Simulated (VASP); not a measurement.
# ThB2Os2 (Fddd) in VASP: further runs, part 2 of 2

VASP 6.6.1.

## (3) Single point, PBEsol

This run uses another cell than the first one, of 15.07 Å³/atom, 1.013 times its volume.

The input, INCAR:

```
PREC = Accurate
ENCUT = 600
EDIFF = 1E-6
ISMEAR = 0
SIGMA = 0.05
LREAL = F
LASPH = T
NELM = 200
ALGO = Normal
ISIF = 2
LWAVE = F
LCHARG = F
GGA = PS
NBANDS = 45
GGA_COMPAT = F
LMAXMIX = 6
```

The input, KPOINTS:

```
regular mesh
0
Gamma
  4 4 4
```

The input, POSCAR:

```
ThB2Os2
1.0
    0.0000000000      4.5268061363      5.0456359575
    3.2994368916      0.0000000000      5.0456359575
    3.2994368916      4.5268061363      0.0000000000
B Os Th
4 4 2
Direct
    0.3159992036      0.6840007964      0.3159992036
    0.6840007964      0.3159992036      0.6840007964
    0.5659992036      0.9340007964      0.5659992036
    0.9340007964      0.5659992036      0.9340007964
    0.6373463281      0.6373463281      0.3626536719
    0.3626536719      0.3626536719      0.6373463281
    0.6126536719      0.6126536719      0.8873463281
    0.8873463281      0.8873463281      0.6126536719
    0.0000000000      0.0000000000      0.0000000000
    0.2500000000      0.2500000000      0.2500000000
```

Potentials or basis: VASP PAW PBE potentials, release 64 (B, Os, Th).

Command:

```sh
cat potpaw_PBE.64/B/POTCAR potpaw_PBE.64/Os/POTCAR potpaw_PBE.64/Th/POTCAR > POTCAR
mpirun -np 1 vasp_std > vasp.out
```

OUTCAR:

```text
PREC = Accurate
   ENCUT = 600
   EDIFF = 1E-6
   ISMEAR = 0
   LREAL = F
   LASPH = T
   NELM = 200
   ISIF = 2
   GGA = PS

 ion  position               nearest neighbor table
   1  0.316  0.684  0.316-   8 2.09   7 2.09   5 2.17   6 2.17   9 2.86
   2  0.684  0.316  0.684-   8 2.09   7 2.09   5 2.17   6 2.17   9 2.86
   3  0.566  0.934  0.566-   6 2.09   5 2.09   7 2.17   8 2.17  10 2.86
   4  0.934  0.566  0.934-   6 2.09   5 2.09   7 2.17   8 2.17  10 2.86
   5  0.637  0.637  0.363-   3 2.09   4 2.09   1 2.17   2 2.17   6 2.77   7 2.81   7 2.81  10 3.02
                            10 3.02   9 3.58   9 3.58
   6  0.363  0.363  0.637-   3 2.09   4 2.09   1 2.17   2 2.17   5 2.77   8 2.81   8 2.81  10 3.02
                            10 3.02   9 3.58   9 3.58
   7  0.613  0.613  0.887-   1 2.09   2 2.09   3 2.17   4 2.17   8 2.77   5 2.81   5 2.81   9 3.02
                             9 3.02  10 3.58  10 3.58
   8  0.887  0.887  0.613-   1 2.09   2 2.09   3 2.17   4 2.17   7 2.77   6 2.81   6 2.81   9 3.02
                             9 3.02  10 3.58  10 3.58
   9  0.000  0.000  0.000-   1 2.86   2 2.86   8 3.02   7 3.02   7 3.02   8 3.02   5 3.58   5 3.58
                             6 3.58   6 3.58  10 3.77  10 3.77  10 3.77  10 3.77
  10  0.250  0.250  0.250-   3 2.86   4 2.86   6 3.02   6 3.02   5 3.02   5 3.02   8 3.58   7 3.58
                             7 3.58   8 3.58   9 3.77   9 3.77   9 3.77   9 3.77

  LATTYP: Found a face centered orthorhombic cell.
 ALAT       =     6.5988737832
 B/A-ratio  =     1.3719935507
 C/A-ratio  =     1.5292415413

  Lattice vectors:

 A1 = (   0.0000000000,   4.5268061363,   5.0456359575)
 A2 = (   3.2994368916,   0.0000000000,   5.0456359575)
 A3 = (   3.2994368916,   4.5268061363,   0.0000000000)

Analysis of symmetry for initial positions (statically):
=====================================================================
 Subroutine PRICEL returns:
 Original cell was already a primitive cell.

 Routine SETGRP: Setting up the symmetry group for a
 face centered orthorhombic supercell.

 Subroutine GETGRP returns: Found  8 space group operations
 (whereof  4 operations were pure point group operations)
 out of a pool of  8 trial point group operations.

The static configuration has the point symmetry D_2 .
 The point group associated with its full space group is D_2h.

Analysis of symmetry for dynamics (positions and initial velocities):
=====================================================================
 Subroutine PRICEL returns:
 Original cell was already a primitive cell.

 Routine SETGRP: Setting up the symmetry group for a
 face centered orthorhombic supercell.

 Subroutine GETGRP returns: Found  8 space group operations
 (whereof  4 operations were pure point group operations)
 out of a pool of  8 trial point group operations.

The dynamic configuration has the point symmetry D_2 .
 The point group associated with its full space group is D_2h.

 Subroutine INISYM returns: Found  8 space group operations
 (whereof  4 operations are pure point group operations),
 and found     1 'primitive' translations

----------------------------------------------------------------------------------------

                                     Primitive cell

  volume of cell :     150.7223

[... 80 lines left out ...]
   number of dos      NEDOS =    301   number of ions     NIONS =     10
   total plane-waves  NPLWV = 124416
   dimension x,y,z NGX =    54 NGY =   48 NGZ =   48
   dimension x,y,z NGXF=   108 NGYF=   96 NGZF=   96
   ions per type =               4   4   2
   NGX,Y,Z   is equivalent  to a cutoff of  13.24, 13.24, 14.25 a.u.
   NGXF,Y,Z  is equivalent  to a cutoff of  26.49, 26.47, 28.49 a.u.
 SYSTEM =  unknown system
   PREC   = accura    normal or accurate (medium, high low for compatibility)
   ISTART =      0    job   : 0-new  1-cont  2-samecut
   ICHARG =      2    charge: 1-file 2-atom 10-const
   ISPIN  =      1    spin polarized calculation?
   LNONCOLLINEAR =      F non collinear calculations
   LSORBIT =      F    spin-orbit coupling
   LASPH  =      T    aspherical Exc in radial PAW
   ENCUT  =  600.0 eV  44.10 Ry    6.64 a.u.  13.54 12.04 11.19*2*pi/ulx,y,z
   NELM   =    200;   NELMIN=  2; NELMDL= -5     # of ELM steps
   EDIFF  = 0.1E-05   stopping-criterion for ELM
   LREAL  =      F    real-space projection
   EDIFFG = 0.1E-04   stopping-criterion for IOM
   NSW    =      0    number of steps for IOM
   IBRION =     -1    ionic relax: 0-MD 1-quasi-New 2-CG
   NFREE  =      0    steps in history (QN), initial steepest desc. (CG)
   ISIF   =      2    stress and relaxation
   ISYM   =      2    0-nonsym 1-usesym 2-fastsym
   POTIM  = 0.5000    time-step for ionic-motion
   TEBEG  =    0.0;   TEEND  =   0.0 temperature during run
   PSTRESS=    0.0 pullay stress
   NELECT =      68.0000    total number of electrons
   NUPDOWN=      -1.0000    fix difference up-down
   EMIN   =  10.00;   EMAX   =-10.00  energy-range for DOS
   EFERMI =   0.00;   METHOD = LEGACY
   ISMEAR =     0;   SIGMA  =   0.05  broadening in eV -4-tet -1-fermi 0-gaus
   EFERMI_NEDOS =   21; number of points for ismear=-14 and -15
   IALGO  =     38    algorithm
   IMIX   =      4    mixing-type and parameters
     AMIX     =   0.40;   BMIX     =  1.00
     AMIX_MAG =   1.60;   BMIX_MAG =  1.00
  volume/ion in A,a.u.               =      15.07       101.71
  Fermi-wavevector in a.u.,A,eV,Ry     =   1.255602  2.372743 21.450072  1.576536
  Thomas-Fermi vector in A             =   2.389350
   LORBIT       =      0    0 simple, 1 ext, 2 COOP (PROOUT), +10 PAW based schemes
   GGA     = PS    functional components
   LHFCALC =     F    Hartree Fock is set to
   AEXX    =    0.0000 exact exchange contribution
   IVDW    =     0    specifies the selected vdW correction
   LEPSILON=     F    determine dielectric tensor
   LRPA    =     F    only Hartree local field effects (RPA)
 non-spin polarized calculation
 Gauss-broadening in eV      SIGMA  =   0.05
  energy-cutoff  :      600.00
  volume of cell :      150.72
 maximum number of plane-waves:      5054
   NGX = 27   NGY = 25   NGZ = 23

 number of electron      68.0000000 magnetization

 Free energy of the ion-electron system (eV)
  ---------------------------------------------------
  ext. energy  EPLUGINS =         0.00000000
  ---------------------------------------------------
  free energy    TOTEN  =       -98.18249396 eV

  energy without entropy =      -98.17757493  energy(sigma->0) =      -98.18003445

 E-fermi :   7.7677     XC(G=0): -12.2690

 val. band max:        7.7469976596   @ k =   0.2500   0.0000   0.2500
 cond. band min:       7.7881835672   @ k =   0.5000   0.2500   0.0000
 fundamental gap:      0.0411859076
 Fermi energy:         7.7677152156

 k-point     1 :       0.0000    0.0000    0.0000
  band No.  band energies     occupation
      1     -31.6845      2.00000
      2     -31.6017      2.00000
      3     -10.0793      2.00000
      4     -10.0166      2.00000
      5      -9.7903      2.00000
      6      -9.6191      2.00000
[... 853 lines left out ...]
     44      10.3331      0.00000
     45      10.5204      0.00000

------------------------ aborting loop because EDIFF is reached ----------------------------------------

  FORCE on cell =-STRESS in cart. coord.  units (eV):
  Direction    XX          YY          ZZ          XY          YZ          ZX
  --------------------------------------------------------------------------------------
  -------------------------------------------------------------------------------------
  Total       -1.7736399     -1.6761779     -1.7842172      0.0000000      0.0000000      0.0000000
  in kB      -18.8537786    -17.8177578    -18.9662156      0.0000000      0.0000000      0.0000000
  external PRESSURE =     -18.5459173 kB  Pullay stress =       0.0000000 kB

 VOLUME and BASIS-vectors are now :
 -----------------------------------------------------------------------------
  energy-cutoff  :      600.00
  volume of cell :      150.72
      direct lattice vectors                 reciprocal lattice vectors
     0.000000000  4.526806136  5.045635958    -0.151541010  0.110453151  0.099095536
     3.299436892  0.000000000  5.045635958     0.151541010 -0.110453151  0.099095536
     3.299436892  4.526806136  0.000000000     0.151541010  0.110453151 -0.099095536

 POSITION                                       TOTAL-FORCE (eV/Angst)
 -----------------------------------------------------------------------------------
      3.29944      2.86093      5.04564        -0.000000     -0.015848     -0.000000
      3.29944      6.19268      5.04564        -0.000000      0.015848     -0.000000
      4.94916      5.12434      7.56845         0.000000     -0.015848     -0.000000
      4.94916      8.45608      7.56845         0.000000      0.015848     -0.000000
      3.29944      4.52681      6.43164         0.000000      0.000000     -0.012329
      3.29944      4.52681      3.65964         0.000000      0.000000      0.012329
      4.94916      6.79021      6.18245        -0.000000     -0.000000      0.012329
      4.94916      6.79021      8.95445        -0.000000     -0.000000     -0.012329
      0.00000      0.00000      0.00000        -0.000000     -0.000000     -0.000000
      1.64972      2.26340      2.52282         0.000000      0.000000     -0.000000
 -----------------------------------------------------------------------------------
    total drift:                                0.000000     -0.000000      0.000000

  FREE ENERGIE OF THE ION-ELECTRON SYSTEM (eV)
  ---------------------------------------------------
  free  energy   TOTEN  =       -98.1824939588 eV

  energy  without entropy=      -98.1775749322  energy(sigma->0) =      -98.18003445
```

It took 2.6 min on 1 thread of AMD EPYC 9R45 (Zen 5), shared host; peak memory 0.42 GiB.

What came out:

- Free energy: -98.1825 eV
- Pressure: -1.9 GPa
- Largest force: 0.016 eV/Å
- Band gap on the k mesh: zero (band 34 reaches 8.03 eV, above the bottom of band 35 at 7.37 eV)

Forces in eV/Å, atoms in the order of the input:
```
B    0.000 -0.016  0.000
B    0.000  0.016  0.000
B    0.000 -0.016  0.000
B    0.000  0.016  0.000
Os   0.000  0.000 -0.012
Os   0.000  0.000  0.012
Os   0.000  0.000  0.012
Os   0.000  0.000 -0.012
Th   0.000  0.000  0.000
Th   0.000  0.000  0.000
```

Levels at points of the mesh, in eV from the Fermi level:
```tsv
k point	band 32	band 33	band 34	band 35	band 36	band 37
(0.00, 0.00, 0.00)	-1.01	-0.51	-0.35	-0.32	0.18	0.95
(0.50, 0.00, 0.00)	-1.31	-1.02	0.26	0.30	0.66	1.04
(0.50, 0.50, 0.00)	-1.23	-0.51	-0.51	-0.40	-0.40	1.02
(0.50, 0.00, 0.50)	-1.62	-0.31	-0.31	0.18	0.18	1.18
(0.00, 0.50, 0.50)	-1.34	-1.16	-1.16	0.68	0.68	1.41
```

Caveat: the PAW data sets were made with another functional, which shifts forces and pressure a little; spin-orbit coupling is left out, which moves the levels of the heavy elements.

## (4) Single point, PBEsol

This run uses another cell than the first one, of 15.87 Å³/atom, 1.066 times its volume.

INCAR is that of step 3.

The input, KPOINTS:

```
Automatic mesh
0
Gamma
  4 4 4
```

The input, POSCAR:

```
ThB2Os2
1.0
    0.0000000000      4.5944627980      5.1589165784
    3.3468078971      0.0000000000      5.1589165784
    3.3468078971      4.5944627980      0.0000000000
B Os Th
4 4 2
Direct
    0.3175459343      0.6824540657      0.3175459343
    0.6824540657      0.3175459343      0.6824540657
    0.5675459343      0.9324540657      0.5675459343
    0.9324540657      0.5675459343      0.9324540657
    0.6370623813      0.6370623813      0.3629376187
    0.3629376187      0.3629376187      0.6370623813
    0.6129376187      0.6129376187      0.8870623813
    0.8870623813      0.8870623813      0.6129376187
    0.0000000000      0.0000000000      0.0000000000
    0.2500000000      0.2500000000      0.2500000000
```

Potentials or basis: VASP PAW PBE potentials, release 64 (B, Os, Th).

Command:

```sh
cat potpaw_PBE.64/B/POTCAR potpaw_PBE.64/Os/POTCAR potpaw_PBE.64/Th/POTCAR > POTCAR
mpirun -np 1 vasp_std > vasp.out
```

OUTCAR:

```text
PREC = Accurate
   ENCUT = 600
   EDIFF = 1E-6
   ISMEAR = 0
   LREAL = F
   LASPH = T
   NELM = 200
   ISIF = 2
   GGA = PS

 ion  position               nearest neighbor table
   1  0.318  0.682  0.318-   7 2.13   8 2.13   5 2.19   6 2.19   9 2.92
   2  0.682  0.318  0.682-   7 2.13   8 2.13   5 2.19   6 2.19   9 2.92
   3  0.568  0.932  0.568-   5 2.13   6 2.13   7 2.19   8 2.19  10 2.92
   4  0.932  0.568  0.932-   5 2.13   6 2.13   7 2.19   8 2.19  10 2.92
   5  0.637  0.637  0.363-   3 2.13   4 2.13   1 2.19   2 2.19   6 2.83   7 2.85   7 2.85  10 3.07
                            10 3.07
   6  0.363  0.363  0.637-   3 2.13   4 2.13   1 2.19   2 2.19   5 2.83   8 2.85   8 2.85  10 3.07
                            10 3.07
   7  0.613  0.613  0.887-   1 2.13   2 2.13   3 2.19   4 2.19   8 2.83   5 2.85   5 2.85   9 3.07
                             9 3.07
   8  0.887  0.887  0.613-   1 2.13   2 2.13   3 2.19   4 2.19   7 2.83   6 2.85   6 2.85   9 3.07
                             9 3.07
   9  0.000  0.000  0.000-   1 2.92   2 2.92   8 3.07   7 3.07   7 3.07   8 3.07
  10  0.250  0.250  0.250-   3 2.92   4 2.92   6 3.07   6 3.07   5 3.07   5 3.07

  LATTYP: Found a face centered orthorhombic cell.
 ALAT       =     6.6936157942
 B/A-ratio  =     1.3727895174
 C/A-ratio  =     1.5414438883

  Lattice vectors:

 A1 = (   0.0000000000,   4.5944627980,   5.1589165784)
 A2 = (   3.3468078971,   0.0000000000,   5.1589165784)
 A3 = (   3.3468078971,   4.5944627980,   0.0000000000)

Analysis of symmetry for initial positions (statically):
=====================================================================
 Subroutine PRICEL returns:
 Original cell was already a primitive cell.

 Routine SETGRP: Setting up the symmetry group for a
 face centered orthorhombic supercell.

 Subroutine GETGRP returns: Found  8 space group operations
 (whereof  4 operations were pure point group operations)
 out of a pool of  8 trial point group operations.

[... 151 lines left out ...]
   LHFCALC =     F    Hartree Fock is set to
   AEXX    =    0.0000 exact exchange contribution
   IVDW    =     0    specifies the selected vdW correction
   LEPSILON=     F    determine dielectric tensor
   LRPA    =     F    only Hartree local field effects (RPA)
 non-spin polarized calculation
 Gauss-broadening in eV      SIGMA  =   0.05
  energy-cutoff  :      600.00
  volume of cell :      158.66
 maximum number of plane-waves:      5324
   NGX = 27   NGY = 25   NGZ = 23

 number of electron      68.0000000 magnetization

 Free energy of the ion-electron system (eV)
  ---------------------------------------------------
  ext. energy  EPLUGINS =         0.00000000
  ---------------------------------------------------
  free energy    TOTEN  =       -97.82635170 eV

  energy without entropy =      -97.82127690  energy(sigma->0) =      -97.82381430

 E-fermi :   7.2404     XC(G=0): -12.0143

 val. band max:        7.2143221293   @ k =   0.5000   0.2500   0.2500
 cond. band min:       7.2610598952   @ k =   0.5000   0.2500   0.0000
 fundamental gap:      0.0467377660
 Fermi energy:         7.2403873944

 k-point     1 :       0.0000    0.0000    0.0000
  band No.  band energies     occupation
      1     -32.4052      2.00000
      2     -32.3409      2.00000
      3     -10.6795      2.00000
      4     -10.6026      2.00000
      5     -10.4250      2.00000
      6     -10.2814      2.00000
[... 853 lines left out ...]
     44       9.6133      0.00000
     45       9.7904      0.00000

------------------------ aborting loop because EDIFF is reached ----------------------------------------

  FORCE on cell =-STRESS in cart. coord.  units (eV):
  Direction    XX          YY          ZZ          XY          YZ          ZX
  --------------------------------------------------------------------------------------
  -------------------------------------------------------------------------------------
  Total      -12.0539490    -11.8487529    -11.9302833      0.0000000      0.0000000      0.0000000
  in kB     -121.7267165   -119.6545452   -120.4778792      0.0000000      0.0000000      0.0000000
  external PRESSURE =    -120.6197136 kB  Pullay stress =       0.0000000 kB

 VOLUME and BASIS-vectors are now :
 -----------------------------------------------------------------------------
  energy-cutoff  :      600.00
  volume of cell :      158.66
      direct lattice vectors                 reciprocal lattice vectors
     0.000000000  4.594462798  5.158916578    -0.149396086  0.108826651  0.096919575
     3.346807897  0.000000000  5.158916578     0.149396086 -0.108826651  0.096919575
     3.346807897  4.594462798  0.000000000     0.149396086  0.108826651 -0.096919575

 POSITION                                       TOTAL-FORCE (eV/Angst)
 -----------------------------------------------------------------------------------
      3.34681      2.91791      5.15892        -0.000000     -0.020818     -0.000000
      3.34681      6.27102      5.15892        -0.000000      0.020818     -0.000000
      5.02021      5.21514      7.73837        -0.000000     -0.020818     -0.000000
      5.02021      8.56825      7.73837        -0.000000      0.020818     -0.000000
      3.34681      4.59446      6.57310        -0.000000      0.000000      0.019864
      3.34681      4.59446      3.74473        -0.000000      0.000000     -0.019864
      5.02021      6.89169      6.32419        -0.000000      0.000000     -0.019864
      5.02021      6.89169      9.15256        -0.000000      0.000000      0.019864
      0.00000      0.00000      0.00000         0.000000      0.000000     -0.000000
      1.67340      2.29723      2.57946        -0.000000      0.000000     -0.000000
 -----------------------------------------------------------------------------------
    total drift:                                0.000000     -0.000000      0.000000

  FREE ENERGIE OF THE ION-ELECTRON SYSTEM (eV)
  ---------------------------------------------------
  free  energy   TOTEN  =       -97.8263516979 eV

  energy  without entropy=      -97.8212769007  energy(sigma->0) =      -97.82381430
```

Run time: 2.7 min. Hardware: 1 thread of AMD EPYC 9R45 (Zen 5), shared host; peak memory 0.43 GiB.

Results:

- Free energy: -97.8264 eV
- Pressure: -12.1 GPa
- Largest force: 0.021 eV/Å
- Band gap on the k mesh: zero (band 34 reaches 7.47 eV, above the bottom of band 35 at 6.82 eV)

Forces on the atoms (eV/Å):
```
B    0.000 -0.021  0.000
B    0.000  0.021  0.000
B    0.000 -0.021  0.000
B    0.000  0.021  0.000
Os   0.000  0.000  0.020
Os   0.000  0.000 -0.020
Os   0.000  0.000 -0.020
Os   0.000  0.000  0.020
Th   0.000  0.000  0.000
Th   0.000  0.000  0.000
```

Caveat: the PAW data sets were made with another functional, which shifts forces and pressure a little; spin-orbit coupling is left out, which moves the levels of the heavy elements.

## (5) Summary

```csv
cell,gap on the mesh (eV),pressure (GPa),largest force (eV/Å)
"a = 6.747, b = 5.999, c = 5.581 Å, angles 71.2, 57.3, 51.5°, 10 atoms",none,1.1,0.03
"a = 6.779, b = 6.029, c = 5.602 Å, angles 71.2, 57.3, 51.5°, 10 atoms",none,-1.9,0.02
"a = 6.908, b = 6.149, c = 5.684 Å, angles 71.3, 57.5, 51.2°, 10 atoms",none,-12.1,0.02
```

Alike in all rows: task single point; level PBEsol; potentials or basis VASP PAW PBE potentials, release 64 (B, Os, Th); no spin polarisation; k mesh 4 × 4 × 4; cutoff (eV) 600; smearing gaussian 0.05 eV.

Caveats: the PAW data sets were made with another functional, which shifts forces and pressure a little; spin-orbit coupling is left out, which moves the levels of the heavy elements.

Absolute energies hang on the potentials; compare differences alone.
